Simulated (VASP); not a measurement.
# LiCe3 (Pm-3m) in VASP: reference runs

Aim: a first look at LiCe3 with PBE, on the cell as given.

All numbers are computed with VASP 6.6.1; they aren't measurements. Logs are shortened: lines on timing, memory, paths and dates and some standing lists are left out, and cuts for length are marked.

## Step 1: The structure

Symmetry: Pm-3m, No. 221, cubic system. Conventional cell: a = 4.738 Å, b = 4.738 Å, c = 4.738 Å, α = 90.00°, β = 90.00°, γ = 90.00°. Ce (site symmetry 4/mmm) is surrounded by 8 Ce at 3.35 Å and 4 Li at 3.35 Å. Li (site symmetry m-3m) is surrounded by 12 Ce at 3.35 Å.

The cell comes from a database or a generator and needn't be the stable form of this composition.

## Step 2: Single point, PBE, collinear spin, ferromagnetic start

Contents of INCAR:

```
  ALGO = Normal
  EDIFF = 1E-7
  ENCUT = 520
  GGA = PE
  ISIF = 2
  ISMEAR = -1
  ISPIN = 2
  LASPH = T
  LCHARG = T
  LELF = T
  LMAXMIX = 6
  LORBIT = 11
  LREAL = F
  LVHAR = T
  LWAVE = F
  MAGMOM = 1 1 1 0
  NBANDS = 32
  NELM = 120
  PREC = Accurate
  SIGMA = 0.05
```

Contents of KPOINTS:

```
k-points
0
Gamma
  6 6 6
```

Contents of POSCAR:

```
LiCe3
1.0
    4.7378700000      0.0000000000      0.0000000000
    0.0000000000      4.7378700000      0.0000000000
    0.0000000000      0.0000000000      4.7378700000
Ce Li
3 1
Direct
    0.5000000000      0.0000000000      0.5000000000
    0.0000000000      0.5000000000      0.5000000000
    0.5000000000      0.5000000000      0.0000000000
    0.0000000000      0.0000000000      0.0000000000
```

Potentials or basis: VASP PAW PBE potentials, release 64 (Ce, Li_sv).

Launch:

```console
cat potpaw_PBE.64/Ce/POTCAR potpaw_PBE.64/Li_sv/POTCAR > POTCAR
mpirun -np 1 vasp_std > vasp.out
```

OUTCAR:

```text
EDIFF = 1E-7
   ENCUT = 520
   GGA = PE
   ISIF = 2
   ISMEAR = -1
   ISPIN = 2
   LASPH = T
   LORBIT = 11
   LREAL = F
   NELM = 120
   PREC = Accurate

 ion  position               nearest neighbor table
   1  0.500  0.000  0.500-
   2  0.000  0.500  0.500-
   3  0.500  0.500  0.000-
   4  0.000  0.000  0.000-

  LATTYP: Found a simple cubic cell.
 ALAT       =     4.7378700000

  Lattice vectors:

 A1 = (   4.7378700000,   0.0000000000,   0.0000000000)
 A2 = (   0.0000000000,   4.7378700000,   0.0000000000)
 A3 = (   0.0000000000,   0.0000000000,   4.7378700000)

Analysis of symmetry for initial positions (statically):
=====================================================================
 Subroutine PRICEL returns:
 Original cell was already a primitive cell.

 Routine SETGRP: Setting up the symmetry group for a
 simple cubic supercell.

 Subroutine GETGRP returns: Found 48 space group operations
 (whereof 48 operations were pure point group operations)
 out of a pool of 48 trial point group operations.

The static configuration has the point symmetry O_h .

Analysis of symmetry for dynamics (positions and initial velocities):
=====================================================================
 Subroutine PRICEL returns:
 Original cell was already a primitive cell.

 Routine SETGRP: Setting up the symmetry group for a
 simple cubic supercell.

 Subroutine GETGRP returns: Found 48 space group operations
 (whereof 48 operations were pure point group operations)
 out of a pool of 48 trial point group operations.

The dynamic configuration has the point symmetry O_h .

Analysis of structural, dynamic, and magnetic symmetry:
=====================================================================
 Subroutine PRICEL returns:
 Original cell was already a primitive cell.

 Routine SETGRP: Setting up the symmetry group for a
 simple cubic supercell.

 Subroutine GETGRP returns: Found 48 space group operations
 (whereof 48 operations were pure point group operations)
 out of a pool of 48 trial point group operations.

The overall configuration has the point symmetry O_h .

 Subroutine INISYM returns: Found 48 space group operations
 (whereof 48 operations are pure point group operations),
 and found     1 'primitive' translations

----------------------------------------------------------------------------------------

                                     Primitive cell

  volume of cell :     106.3529

  direct lattice vectors                    reciprocal lattice vectors
     4.737870000  0.000000000  0.000000000     0.211065310  0.000000000  0.000000000
     0.000000000  4.737870000  0.000000000     0.000000000  0.211065310  0.000000000
     0.000000000  0.000000000  4.737870000     0.000000000  0.000000000  0.211065310

  length of vectors
     4.737870000  4.737870000  4.737870000     0.211065310  0.211065310  0.211065310

  position of ions in fractional coordinates (direct lattice)
     0.500000000  0.000000000  0.500000000
     0.000000000  0.500000000  0.500000000
     0.500000000  0.500000000  0.000000000
     0.000000000  0.000000000  0.000000000

  ion indices of the primitive-cell ions
   primitive index   ion index
                 1           1
                 2           2
                 3           3
                 4           4

----------------------------------------------------------------------------------------

 KPOINTS: k-points

Automatic generation of k-mesh.
 Grid dimensions read from file:
 generate k-points for:    6    6    6

 Generating k-lattice:

  Cartesian coordinates                     Fractional coordinates (reciprocal lattice)
     0.035177552  0.000000000  0.000000000     0.166666667  0.000000000  0.000000000
     0.000000000  0.035177552  0.000000000     0.000000000  0.166666667  0.000000000
     0.000000000  0.000000000  0.035177552     0.000000000  0.000000000  0.166666667

  Length of vectors
     0.035177552  0.035177552  0.035177552

  Shift w.r.t. Gamma in fractional coordinates (k-lattice)
     0.000000000  0.000000000  0.000000000

 Subroutine IBZKPT returns following result:
 ===========================================

 Found     20 irreducible k-points:

 Following reciprocal coordinates:
            Coordinates               Weight
  0.000000  0.000000  0.000000      1.000000
  0.166667  0.000000  0.000000      6.000000
  0.333333  0.000000  0.000000      6.000000
  0.500000  0.000000  0.000000      3.000000
  0.166667  0.166667  0.000000     12.000000
  0.333333  0.166667  0.000000     24.000000
[... 12 lines left out ...]
  0.500000  0.500000  0.333333      6.000000
  0.500000  0.500000  0.500000      1.000000
   k-points           NKPTS =     20   k-points in BZ     NKDIM =     20   number of bands    NBANDS=     32
   number of dos      NEDOS =    301   number of ions     NIONS =      4
   total plane-waves  NPLWV =  46656
   dimension x,y,z NGX =    36 NGY =   36 NGZ =   36
   dimension x,y,z NGXF=    72 NGYF=   72 NGZF=   72
   ions per type =               3   1
   NGX,Y,Z   is equivalent  to a cutoff of  12.63, 12.63, 12.63 a.u.
   NGXF,Y,Z  is equivalent  to a cutoff of  25.26, 25.26, 25.26 a.u.
 SYSTEM =  unknown system
   PREC   = accura    normal or accurate (medium, high low for compatibility)
   ISTART =      0    job   : 0-new  1-cont  2-samecut
   ICHARG =      2    charge: 1-file 2-atom 10-const
   ISPIN  =      2    spin polarized calculation?
   LNONCOLLINEAR =      F non collinear calculations
   LSORBIT =      F    spin-orbit coupling
   LASPH  =      T    aspherical Exc in radial PAW
   ENCUT  =  520.0 eV  38.22 Ry    6.18 a.u.   8.81  8.81  8.81*2*pi/ulx,y,z
   NELM   =    120;   NELMIN=  2; NELMDL= -5     # of ELM steps
   EDIFF  = 0.1E-06   stopping-criterion for ELM
   LREAL  =      F    real-space projection
   EDIFFG = 0.1E-05   stopping-criterion for IOM
   NSW    =      0    number of steps for IOM
   IBRION =     -1    ionic relax: 0-MD 1-quasi-New 2-CG
   NFREE  =      0    steps in history (QN), initial steepest desc. (CG)
   ISIF   =      2    stress and relaxation
   ISYM   =      2    0-nonsym 1-usesym 2-fastsym
   POTIM  = 0.5000    time-step for ionic-motion
   TEBEG  =    0.0;   TEEND  =   0.0 temperature during run
   PSTRESS=    0.0 pullay stress
   NELECT =      39.0000    total number of electrons
   NUPDOWN=      -1.0000    fix difference up-down
   EMIN   =  10.00;   EMAX   =-10.00  energy-range for DOS
   EFERMI =   0.00;   METHOD = LEGACY
   ISMEAR =    -1;   SIGMA  =   0.05  broadening in eV -4-tet -1-fermi 0-gaus
   EFERMI_NEDOS =   21; number of points for ismear=-14 and -15
   IALGO  =     38    algorithm
   IMIX   =      4    mixing-type and parameters
     AMIX     =   0.40;   BMIX     =  1.00
     AMIX_MAG =   1.60;   BMIX_MAG =  1.00
  volume/ion in A,a.u.               =      26.59       179.43
  Fermi-wavevector in a.u.,A,eV,Ry     =   1.171781  2.214346 18.681770  1.373071
  Thomas-Fermi vector in A             =   2.308220
   LORBIT       =     11    0 simple, 1 ext, 2 COOP (PROOUT), +10 PAW based schemes
   GGA     = PE    functional components
   LHFCALC =     F    Hartree Fock is set to
   AEXX    =    0.0000 exact exchange contribution
   IVDW    =     0    specifies the selected vdW correction
   LEPSILON=     F    determine dielectric tensor
   LRPA    =     F    only Hartree local field effects (RPA)
 spin polarized calculation
  energy-cutoff  :      520.00
  volume of cell :      106.35
 maximum number of plane-waves:      2897
 NGX is ok and might be reduce to    36
   NGX = 17   NGY = 17   NGZ = 17

 number of electron      38.9999993 magnetization       2.5602697

 Free energy of the ion-electron system (eV)
  ---------------------------------------------------
  ext. energy  EPLUGINS =         0.00000000
  ---------------------------------------------------
  free energy    TOTEN  =       -18.67634046 eV

  energy without entropy =      -18.56990211  energy(sigma->0) =      -18.62312129

 E-fermi :   6.8802     XC(G=0): -10.1979

 val. band max:        6.8782789584   @ k =   0.5000   0.5000   0.0000
 cond. band min:       6.8811114356   @ k =   0.3333   0.3333   0.3333
 fundamental gap:      0.0028324772
 Fermi energy:         6.8802297160

 spin component 1

 k-point     1 :       0.0000    0.0000    0.0000
  band No.  band energies     occupation
      1     -38.4852      1.00000
      2     -27.8973      1.00000
      3     -27.3874      1.00000
      4     -27.3874      1.00000
      5     -11.3677      1.00000
      6     -11.3677      1.00000
[... 669 lines left out ...]
     30       7.4591      0.00001
     31       7.4591      0.00001
 Fermi energy:         6.8802297160

 spin component 2

 k-point     1 :       0.0000    0.0000    0.0000
  band No.  band energies     occupation
      1     -38.4873      1.00000
      2     -27.5558      1.00000
      3     -27.0413      1.00000
      4     -27.0413      1.00000
      5     -11.0755      1.00000
      6     -11.0755      1.00000
[... 669 lines left out ...]
     30       7.9226      0.00000
     31       7.9226      0.00000
 [bands above 31 left out]

------------------------ aborting loop because EDIFF is reached ----------------------------------------

  FORCE on cell =-STRESS in cart. coord.  units (eV):
  Direction    XX          YY          ZZ          XY          YZ          ZX
  --------------------------------------------------------------------------------------
  -------------------------------------------------------------------------------------
  Total       -0.0542453     -0.0542453     -0.0542453      0.0000000     -0.0000000      0.0000000
  in kB       -0.8171907     -0.8171907     -0.8171907      0.0000000     -0.0000000      0.0000000
  external PRESSURE =      -0.8171907 kB  Pullay stress =       0.0000000 kB

 VOLUME and BASIS-vectors are now :
 -----------------------------------------------------------------------------
  energy-cutoff  :      520.00
  volume of cell :      106.35
      direct lattice vectors                 reciprocal lattice vectors
     4.737870000  0.000000000  0.000000000     0.211065310  0.000000000  0.000000000
     0.000000000  4.737870000  0.000000000     0.000000000  0.211065310  0.000000000
     0.000000000  0.000000000  4.737870000     0.000000000  0.000000000  0.211065310

 POSITION                                       TOTAL-FORCE (eV/Angst)
 -----------------------------------------------------------------------------------
      2.36894      0.00000      2.36894         0.000000      0.000000      0.000000
      0.00000      2.36894      2.36894         0.000000      0.000000      0.000000
      2.36894      2.36894      0.00000         0.000000      0.000000      0.000000
      0.00000      0.00000      0.00000         0.000000      0.000000      0.000000
 -----------------------------------------------------------------------------------
    total drift:                                0.000000      0.000000      0.000000

  FREE ENERGIE OF THE ION-ELECTRON SYSTEM (eV)
  ---------------------------------------------------
  free  energy   TOTEN  =       -18.6763404648 eV

  energy  without entropy=      -18.5699021149  energy(sigma->0) =      -18.62312129

 total charge

# of ion       s       p       d       f       tot
--------------------------------------------------
    1        2.092   5.582   1.140   0.996   9.810
    2        2.092   5.582   1.140   0.996   9.810
    3        2.092   5.582   1.140   0.996   9.810
    4        2.047   0.058   0.000   0.000   2.106
--------------------------------------------------
tot          8.323  16.804   3.421   2.987  31.536

 magnetization (x)

# of ion       s       p       d       f       tot
--------------------------------------------------
    1        0.003   0.002   0.085   0.632   0.722
    2        0.003   0.002   0.085   0.632   0.722
    3        0.003   0.002   0.085   0.632   0.722
    4       -0.000  -0.000   0.000   0.000  -0.001
--------------------------------------------------
tot          0.010   0.005   0.254   1.896   2.164
```

Run time: 4.8 min. Hardware: 1 thread of Intel Xeon Platinum 8488C (Sapphire Rapids), shared host; peak memory 0.29 GiB.

What came out:

```
Free energy                                           : -18.6763 eV
Band gap on the k mesh                                : none (metal or under the smearing width)
Net moment                                            : 2.56 μB per cell
Site moments                                          : Ce +0.72; Li -0.00 μB
Valence electrons inside the program's atomic spheres : Ce 9.81; Li 2.11
```

Caveat: the cutoff is under 1.25 times the usual one of these potentials, so pressure, stress and relaxed cells hold a basis-set (Pulay) error; the magnetic or orbital state may not be the lowest; spin-orbit coupling is left out, which moves the levels of the heavy elements; without U or exact exchange the f levels are misplaced, which can close gaps and shift moments and volumes. The state reached can hang on the start; a lower one may exist.
